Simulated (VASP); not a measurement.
# Na7Mg8Sb8 (a cell with a defect) in VASP: notebook

The runs below take Na7Mg8Sb8 (a cell with a defect) through single point, with PBE.

Program: VASP 6.6.1. These are calculated values, not measurements. Logs are shortened: lines on timing, memory, paths and dates and some standing lists are left out, and cuts for length are marked.

### Step 1. Starting point

The cell holds a defect, 23 atoms: a = 9.281 Å, b = 9.281 Å, c = 7.619 Å, α = 90.00°, β = 90.00°, γ = 90.00°.

### Step 2. Single point, PBE

Input file INCAR:

```
PREC = Accurate
ENCUT = 520
EDIFF = 1E-6
ISMEAR = -1
SIGMA = 0.1
LREAL = Auto
LASPH = True
NELM = 100
ALGO = Fast
ISIF = 2
LWAVE = False
LCHARG = False
GGA = PE
NBANDS = 70
```

Input file KPOINTS:

```
Automatic mesh
0
Gamma
  2 2 2
```

Input file POSCAR:

```
Na7Mg8Sb8
1.0
    9.2809300000      0.0000000000      0.0000000000
    0.0000000000      9.2809300000      0.0000000000
    0.0000000000      0.0000000000      7.6194180000
Mg Na Sb
8 7 8
Direct
   -0.0000996667     -0.0032900798      0.0057886311
    0.2523035946      0.2527021538     -0.0017389780
    0.0014281974      0.4988990327      0.0171304422
    0.2514290055      0.7489057670      0.0171275549
    0.4974821489      0.0055096849     -0.0139733770
    0.7448238485      0.2528461049     -0.0139849264
    0.4976301944      0.4980295078     -0.0017454089
    0.7536213504      0.7504286747      0.0057987369
    0.2452458967     -0.0077543953      0.6403401152
   -0.0045686154      0.2508551406      0.3580669810
    0.2440387978      0.5062912876      0.6430270658
   -0.1810245309      0.9312581821      0.5770137562
    0.5021265110      0.2482575561      0.3548000648
    0.7581440653      0.5050774006      0.6403456274
    0.4994301218      0.7548755351      0.3580786617
    0.2526466636      0.0059865768      0.2281699206
    0.0009530295      0.2484754222      0.7730409330
    0.2549610869      0.4953732007      0.2354140434
    0.0100932773      0.7402384244      0.7854401740
    0.7416001414      0.0087313448      0.2139935097
    0.4949057907      0.2554244025      0.7602163315
    0.7443450171      0.4976827753      0.2281713643
    0.5018606971      0.7493842751      0.7730451328
```

Potentials or basis: VASP PAW PBE potentials, release 64 (Mg, Na_pv, Sb).

Started as:

```
> cat potpaw_PBE.64/Mg/POTCAR potpaw_PBE.64/Na_pv/POTCAR potpaw_PBE.64/Sb/POTCAR > POTCAR
> mpirun -np 1 vasp_std > vasp.out
```

OUTCAR:

```text
PREC = Accurate
   ENCUT = 520
   EDIFF = 1E-6
   ISMEAR = -1
   LREAL = Auto
   LASPH = True
   NELM = 100
   ISIF = 2
   GGA = PE

 ion  position               nearest neighbor table
   1  1.000  0.997  0.006-  20 2.88  16 2.89  19 2.91  17 2.93   8 3.23   4 3.28   2 3.34   6 3.36

   2  0.252  0.253  0.998-  16 2.88  18 2.89  21 2.89  17 2.90   7 3.22   5 3.23   3 3.27   1 3.34

   3  0.001  0.499  0.017-  19 2.85  22 2.88  18 2.88  17 2.98   2 3.27   8 3.28   4 3.28   6 3.31

   4  0.251  0.749  0.017-  19 2.85  16 2.88  18 2.88  23 2.98   7 3.27   1 3.28   3 3.28   5 3.31

   5  0.497  0.006  0.986-  20 2.86  23 2.88  21 2.89  16 2.93   2 3.23   6 3.25   4 3.31   8 3.36

   6  0.745  0.253  0.986-  20 2.86  17 2.88  21 2.89  22 2.93   7 3.23   5 3.25   3 3.31   1 3.36

   7  0.498  0.498  0.998-  22 2.88  18 2.89  21 2.89  23 2.90   2 3.22   6 3.23   4 3.27   8 3.34

   8  0.754  0.750  0.006-  20 2.88  22 2.89  19 2.91  23 2.93   1 3.23   3 3.28   7 3.34   5 3.36

   9  0.245  0.992  0.640-  16 3.14
  10  0.995  0.251  0.358-  17 3.16
  11  0.244  0.506  0.643-  18 3.11  19 3.26
  12  0.819  0.931  0.577-  20 2.95  19 2.97
  13  0.502  0.248  0.355-  21 3.09
  14  0.758  0.505  0.640-  22 3.14
  15  0.499  0.755  0.358-  23 3.16
  16  0.253  0.006  0.228-   4 2.88   2 2.88   1 2.89   5 2.93   9 3.14
  17  0.001  0.248  0.773-   6 2.88   2 2.90   1 2.93   3 2.98  10 3.16
  18  0.255  0.495  0.235-   3 2.88   4 2.88   2 2.89   7 2.89  11 3.11
  19  0.010  0.740  0.785-   4 2.85   3 2.85   1 2.91   8 2.91  12 2.97  11 3.26
  20  0.742  0.009  0.214-   5 2.86   6 2.86   8 2.88   1 2.88  12 2.95
  21  0.495  0.255  0.760-   6 2.89   5 2.89   7 2.89   2 2.89  13 3.09
  22  0.744  0.498  0.228-   3 2.88   7 2.88   8 2.89   6 2.93  14 3.14
  23  0.502  0.749  0.773-   5 2.88   7 2.90   8 2.93   4 2.98  15 3.16

  LATTYP: Found a simple tetragonal cell.
 ALAT       =     9.2809300000
 C/A-ratio  =     0.8209756996

  Lattice vectors:

 A1 = (   9.2809300000,   0.0000000000,   0.0000000000)
 A2 = (   0.0000000000,   9.2809300000,   0.0000000000)
 A3 = (   0.0000000000,   0.0000000000,   7.6194180000)

Analysis of symmetry for initial positions (statically):
=====================================================================
 Subroutine PRICEL returns:
 Original cell was already a primitive cell.

 Routine SETGRP: Setting up the symmetry group for a
 simple tetragonal supercell.

 Subroutine GETGRP returns: Found  1 space group operations
 (whereof  1 operations were pure point group operations)
 out of a pool of 16 trial point group operations.

The static configuration has the point symmetry C_1 .

Analysis of symmetry for dynamics (positions and initial velocities):
=====================================================================
 Subroutine PRICEL returns:
 Original cell was already a primitive cell.

 Routine SETGRP: Setting up the symmetry group for a
 simple tetragonal supercell.

 Subroutine GETGRP returns: Found  1 space group operations
 (whereof  1 operations were pure point group operations)
 out of a pool of 16 trial point group operations.

The dynamic configuration has the point symmetry C_1 .

 Subroutine INISYM returns: Found  1 space group operations
 (whereof  1 operations are pure point group operations),
 and found     1 'primitive' translations

----------------------------------------------------------------------------------------

                                     Primitive cell

  volume of cell :     656.3036

  direct lattice vectors                    reciprocal lattice vectors
     9.280930000  0.000000000  0.000000000     0.107747823  0.000000000  0.000000000
     0.000000000  9.280930000  0.000000000     0.000000000  0.107747823  0.000000000
     0.000000000  0.000000000  7.619418000     0.000000000  0.000000000  0.131243620

  length of vectors
     9.280930000  9.280930000  7.619418000     0.107747823  0.107747823  0.131243620

  position of ions in fractional coordinates (direct lattice)
     0.999900333  0.996709920  0.005788631
     0.252303595  0.252702154  0.998261022
     0.001428197  0.498899033  0.017130442
     0.251429006  0.748905767  0.017127555
     0.497482149  0.005509685  0.986026623
     0.744823848  0.252846105  0.986015074
[... 15 lines left out ...]
     0.744345017  0.497682775  0.228171364
     0.501860697  0.749384275  0.773045133

  ion indices of the primitive-cell ions
   primitive index   ion index
                 1           1
                 2           2
                 3           3
                 4           4
                 5           5
                 6           6
[... 15 lines left out ...]
                22          22
                23          23

----------------------------------------------------------------------------------------

 KPOINTS: Automatic mesh

Automatic generation of k-mesh.
 Grid dimensions read from file:
 generate k-points for:    2    2    2

 Generating k-lattice:

  Cartesian coordinates                     Fractional coordinates (reciprocal lattice)
     0.053873911  0.000000000  0.000000000     0.500000000  0.000000000  0.000000000
     0.000000000  0.053873911  0.000000000     0.000000000  0.500000000  0.000000000
     0.000000000  0.000000000  0.065621810     0.000000000  0.000000000  0.500000000

  Length of vectors
     0.053873911  0.053873911  0.065621810

  Shift w.r.t. Gamma in fractional coordinates (k-lattice)
     0.000000000  0.000000000  0.000000000

 Subroutine IBZKPT returns following result:
 ===========================================

 Found      8 irreducible k-points:

 Following reciprocal coordinates:
            Coordinates               Weight
  0.000000  0.000000  0.000000      1.000000
  0.500000  0.000000  0.000000      1.000000
  0.000000  0.500000  0.000000      1.000000
  0.500000  0.500000  0.000000      1.000000
  0.000000  0.000000  0.500000      1.000000
  0.500000  0.000000  0.500000      1.000000
  0.000000  0.500000  0.500000      1.000000
  0.500000  0.500000  0.500000      1.000000
   k-points           NKPTS =      8   k-points in BZ     NKDIM =      8   number of bands    NBANDS=     70
   number of dos      NEDOS =    301   number of ions     NIONS =     23
   total plane-waves  NPLWV = 294000
   dimension x,y,z NGX =    70 NGY =   70 NGZ =   60
   dimension x,y,z NGXF=   140 NGYF=  140 NGZF=  120
   ions per type =               8   7   8
   NGX,Y,Z   is equivalent  to a cutoff of  12.54, 12.54, 13.09 a.u.
   NGXF,Y,Z  is equivalent  to a cutoff of  25.08, 25.08, 26.18 a.u.
 SYSTEM =  unknown system
   PREC   = accura    normal or accurate (medium, high low for compatibility)
   ISTART =      0    job   : 0-new  1-cont  2-samecut
   ICHARG =      2    charge: 1-file 2-atom 10-const
   ISPIN  =      1    spin polarized calculation?
   LNONCOLLINEAR =      F non collinear calculations
   LSORBIT =      F    spin-orbit coupling
   LASPH  =      T    aspherical Exc in radial PAW
   ENCUT  =  520.0 eV  38.22 Ry    6.18 a.u.  17.26 17.26 14.17*2*pi/ulx,y,z
   NELM   =    100;   NELMIN=  2; NELMDL= -5     # of ELM steps
   EDIFF  = 0.1E-05   stopping-criterion for ELM
   LREAL  =      T    real-space projection
   EDIFFG = 0.1E-04   stopping-criterion for IOM
   NSW    =      0    number of steps for IOM
   IBRION =     -1    ionic relax: 0-MD 1-quasi-New 2-CG
   NFREE  =      0    steps in history (QN), initial steepest desc. (CG)
   ISIF   =      2    stress and relaxation
   ISYM   =      2    0-nonsym 1-usesym 2-fastsym
   POTIM  = 0.5000    time-step for ionic-motion
   TEBEG  =    0.0;   TEEND  =   0.0 temperature during run
   PSTRESS=    0.0 pullay stress
   NELECT =     105.0000    total number of electrons
   NUPDOWN=      -1.0000    fix difference up-down
   EMIN   =  10.00;   EMAX   =-10.00  energy-range for DOS
   EFERMI =   0.00;   METHOD = LEGACY
   ISMEAR =    -1;   SIGMA  =   0.10  broadening in eV -4-tet -1-fermi 0-gaus
   EFERMI_NEDOS =   21; number of points for ismear=-14 and -15
   IALGO  =     68    algorithm
   IMIX   =      4    mixing-type and parameters
     AMIX     =   0.40;   BMIX     =  1.00
     AMIX_MAG =   1.60;   BMIX_MAG =  1.00
  volume/ion in A,a.u.               =      28.53       192.56
  Fermi-wavevector in a.u.,A,eV,Ry     =   0.888730  1.679456 10.746431  0.789840
  Thomas-Fermi vector in A             =   2.010197
   LORBIT       =      0    0 simple, 1 ext, 2 COOP (PROOUT), +10 PAW based schemes
   GGA     = PE    functional components
   LHFCALC =     F    Hartree Fock is set to
   AEXX    =    0.0000 exact exchange contribution
   IVDW    =     0    specifies the selected vdW correction
   LEPSILON=     F    determine dielectric tensor
   LRPA    =     F    only Hartree local field effects (RPA)
 non-spin polarized calculation
 RMM-DIIS sequential band-by-band and
  energy-cutoff  :      520.00
  volume of cell :      656.30
 maximum number of plane-waves:     17760
 NGX is ok and might be reduce to    70
   NGX = 35   NGY = 35   NGZ = 29

 number of electron     104.9999998 magnetization

 Free energy of the ion-electron system (eV)
  ---------------------------------------------------
  ext. energy  EPLUGINS =         0.00000000
  ---------------------------------------------------
  free energy    TOTEN  =       -64.96349850 eV

  energy without entropy =      -64.76807382  energy(sigma->0) =      -64.86578616

 E-fermi :   2.8190     XC(G=0):  -8.1000

 val. band max:        2.8109837955   @ k =   0.0000   0.0000   0.0000
 cond. band min:       2.8284374532   @ k =   0.0000   0.0000   0.0000
 fundamental gap:      0.0174536577
 Fermi energy:         2.8190140430

 k-point     1 :       0.0000    0.0000    0.0000
  band No.  band energies     occupation
      1     -21.4827      2.00000
      2     -21.4788      2.00000
      3     -21.4721      2.00000
      4     -21.4705      2.00000
      5     -21.4656      2.00000
      6     -21.4650      2.00000
[... 56 lines left out ...]
     63       5.5639      0.00000
     64       5.5882      0.00000

 k-point     2 :       0.5000    0.0000    0.0000
  band No.  band energies     occupation
      1     -21.4827      2.00000
      2     -21.4788      2.00000
      3     -21.4722      2.00000
      4     -21.4704      2.00000
      5     -21.4656      2.00000
      6     -21.4650      2.00000
[... 458 lines left out ...]
     63       6.4396      0.00000
     64       6.5397      0.00000
 [bands above 64 left out]

------------------------ aborting loop because EDIFF is reached ----------------------------------------

  FORCE on cell =-STRESS in cart. coord.  units (eV):
  Direction    XX          YY          ZZ          XY          YZ          ZX
  --------------------------------------------------------------------------------------
  -------------------------------------------------------------------------------------
  Total        2.3679541      2.3616029      4.5458330     -0.4480247     -1.1233178      1.1114054
  in kB        5.7806817      5.7651772     11.0973496     -1.0937239     -2.7422587      2.7131780
  external PRESSURE =       7.5477362 kB  Pullay stress =       0.0000000 kB

 VOLUME and BASIS-vectors are now :
 -----------------------------------------------------------------------------
  energy-cutoff  :      520.00
  volume of cell :      656.30
      direct lattice vectors                 reciprocal lattice vectors
     9.280930000  0.000000000  0.000000000     0.107747823  0.000000000  0.000000000
     0.000000000  9.280930000  0.000000000     0.000000000  0.107747823  0.000000000
     0.000000000  0.000000000  7.619418000     0.000000000  0.000000000  0.131243620

 POSITION                                       TOTAL-FORCE (eV/Angst)
 -----------------------------------------------------------------------------------
      9.28001      9.25039      0.04411         0.013653     -0.014883      0.002456
      2.34161      2.34531      7.60617         0.001322     -0.012961     -0.014819
      0.01326      4.63025      0.13052        -0.004175      0.001147      0.007464
      2.33350      6.95054      0.13050         0.000371      0.003974      0.007527
      4.61710      0.05113      7.51295         0.008689     -0.007343     -0.013397
      6.91266      2.34665      7.51286         0.007149     -0.007746     -0.012932
[... 15 lines left out ...]
      6.90821      4.61896      1.73853         0.027876     -0.029142     -0.004251
      4.65773      6.95498      5.89015         0.006348      0.018210     -0.007158
 -----------------------------------------------------------------------------------
    total drift:                               -0.002799     -0.006536     -0.003226

  FREE ENERGIE OF THE ION-ELECTRON SYSTEM (eV)
  ---------------------------------------------------
  free  energy   TOTEN  =       -64.9634985024 eV

  energy  without entropy=      -64.7680738201  energy(sigma->0) =      -64.86578616
```

It took 11 min on 1 thread of Intel Xeon Platinum 8488C (Sapphire Rapids), shared host; peak memory 0.77 GiB.

Results:

- Free energy: -64.9635 eV
- Pressure: 0.8 GPa
- Largest force: 0.278 eV/Å
- Band gap on the k mesh: none (metal or under the smearing width)

Forces on the atoms (eV/Å):
```
Mg   0.014 -0.015  0.002
Mg   0.001 -0.013 -0.015
Mg  -0.004  0.001  0.007
Mg   0.000  0.004  0.008
Mg   0.009 -0.007 -0.013
Mg   0.007 -0.008 -0.013
Mg   0.014  0.000 -0.014
Mg   0.015 -0.013  0.003
Na   0.013 -0.007 -0.005
Na   0.009  0.016 -0.013
Na   0.010 -0.010 -0.005
Na  -0.140  0.141  0.193
Na   0.008 -0.007 -0.012
Na   0.008 -0.012 -0.006
Na  -0.015 -0.009 -0.013
Sb   0.026 -0.021 -0.010
Sb  -0.013 -0.001 -0.009
Sb  -0.011  0.004 -0.017
Sb  -0.006  0.001 -0.043
Sb   0.015 -0.018  0.000
Sb   0.006 -0.015 -0.014
Sb   0.028 -0.029 -0.004
Sb   0.006  0.018 -0.007
```

Stress tensor (GPa, compression positive):
```
 0.58 -0.11  0.27
-0.11  0.58 -0.27
 0.27 -0.27  1.11
```

Caveat: the k mesh is coarse (spacing up to 0.41 Å⁻¹), so the values aren't converged. Spin-orbit coupling is left out, which matters for the levels of Sb.

### Step 3. Single point, PBE

Input file INCAR:

```
PREC = Accurate ; ENCUT = 520
EDIFF = 1E-6 ; ISMEAR = -1
SIGMA = 0.1 ; LREAL = Auto
LASPH = T ; NELM = 100
ALGO = Fast ; ISIF = 2
LWAVE = F ; LCHARG = F
GGA = PE ; NBANDS = 70
```

KPOINTS is that of step 2.

Input file POSCAR:

```
Na7Mg8Sb8
1.0
    9.2809300000      0.0000000000      0.0000000000
    0.0000000000      9.2809300000      0.0000000000
    0.0000000000      0.0000000000      7.6194180000
Mg Na Sb
8 7 8
Direct
   -0.0034671094      0.0002234690     -0.0044387905
    0.2526056117      0.2525320200      0.0029710931
    0.0053641176      0.4977835195      0.0152207163
    0.2527057094      0.7451348087      0.0152208476
    0.4988237170      0.0017109277     -0.0157803391
    0.7487898303      0.2516619563     -0.0158067191
    0.4979641049      0.4978952540      0.0029608561
    0.7502697467      0.7539651737     -0.0044339345
    0.2506609790     -0.0042744639      0.6431273360
   -0.0076763859      0.2457374423      0.3609002682
    0.2479218139      0.5025973690      0.6464623676
   -0.0684114631      0.8188976751      0.4239124301
    0.5058706401      0.2447412059      0.3581633138
    0.7548869564      0.4998652075      0.6431386229
    0.5047351936      0.7581525774      0.3609410850
    0.2483385824      0.0011996643      0.2282397422
    0.0058836776      0.2529602098      0.7731482903
    0.2553097588      0.4951890597      0.2410016093
    0.0085161724      0.7419731643      0.7873084270
    0.7400959818      0.0103979881      0.2160780522
    0.4952678234      0.2552256078      0.7658822498
    0.7492940901      0.5021518318      0.2282385610
    0.4975366693      0.7446251615      0.7731661395
```

Potentials or basis: VASP PAW PBE potentials, release 64 (Mg, Na_pv, Sb).

Started as:

```
> cat potpaw_PBE.64/Mg/POTCAR potpaw_PBE.64/Na_pv/POTCAR potpaw_PBE.64/Sb/POTCAR > POTCAR
> mpirun -np 1 vasp_std > vasp.out
```

Run time: 9.4 min. Hardware: 1 thread of Intel Xeon Platinum 8559C (Emerald Rapids), shared host; peak memory 0.75 GiB.

The run converged. Its results:

```
Free energy            : -64.9652 eV
Pressure               : 0.7 GPa
Largest force          : 0.277 eV/Å
Band gap on the k mesh : none (metal or under the smearing width)
```

Forces on the atoms (eV/Å):
```
Mg  -0.015  0.014 -0.003
Mg  -0.014  0.002  0.015
Mg  -0.007  0.010  0.013
Mg  -0.008  0.006  0.013
Mg   0.001 -0.005 -0.007
Mg   0.004  0.000 -0.007
Mg  -0.001  0.015  0.015
Mg  -0.014  0.015 -0.003
Na   0.017  0.010  0.015
Na  -0.008  0.011  0.006
Na  -0.006  0.006  0.013
Na   0.139 -0.139 -0.196
Na  -0.007  0.007  0.007
Na  -0.010 -0.017  0.015
Na  -0.010  0.009  0.006
Sb  -0.001 -0.012  0.006
Sb  -0.020  0.022  0.007
Sb  -0.016  0.008  0.017
Sb  -0.019  0.014  0.001
Sb   0.002 -0.002  0.043
Sb   0.009 -0.007  0.013
Sb   0.015  0.007  0.008
Sb  -0.031  0.028  0.004
```

Stress tensor (GPa, compression positive):
```
 0.55 -0.11  0.27
-0.11  0.55 -0.27
 0.27 -0.27  1.08
```

Levels at points of the mesh, in eV from the Fermi level:
```tsv
k point	band 49	band 50	band 51	band 52	band 53	band 54	band 55	band 56	band 57	band 58
(0.00, 0.00, 0.00)	-0.41	-0.39	-0.35	-0.01	0.01	1.12	1.14	1.32	1.63	1.79
(0.50, 0.00, 0.00)	-1.03	-0.57	-0.55	-0.02	-0.01	1.65	1.76	1.88	1.93	1.96
(0.00, 0.50, 0.00)	-1.03	-0.57	-0.55	-0.02	-0.01	1.65	1.76	1.88	1.93	1.96
(0.50, 0.50, 0.00)	-1.00	-0.69	-0.68	-0.68	-0.53	2.24	2.26	2.28	2.43	2.58
(0.00, 0.00, 0.50)	-0.43	-0.40	-0.34	-0.21	-0.20	1.51	1.69	1.81	1.82	1.94
(0.50, 0.00, 0.50)	-0.96	-0.92	-0.88	-0.17	-0.14	1.91	1.98	2.23	2.24	2.38
(0.00, 0.50, 0.50)	-0.96	-0.92	-0.88	-0.17	-0.14	1.91	1.98	2.23	2.24	2.38
(0.50, 0.50, 0.50)	-0.88	-0.72	-0.68	-0.64	-0.44	2.23	2.24	2.30	2.36	2.69
```

Caveat: the k mesh is coarse (spacing up to 0.41 Å⁻¹), so the values aren't converged.

(Part 1 of 2 ends here.)
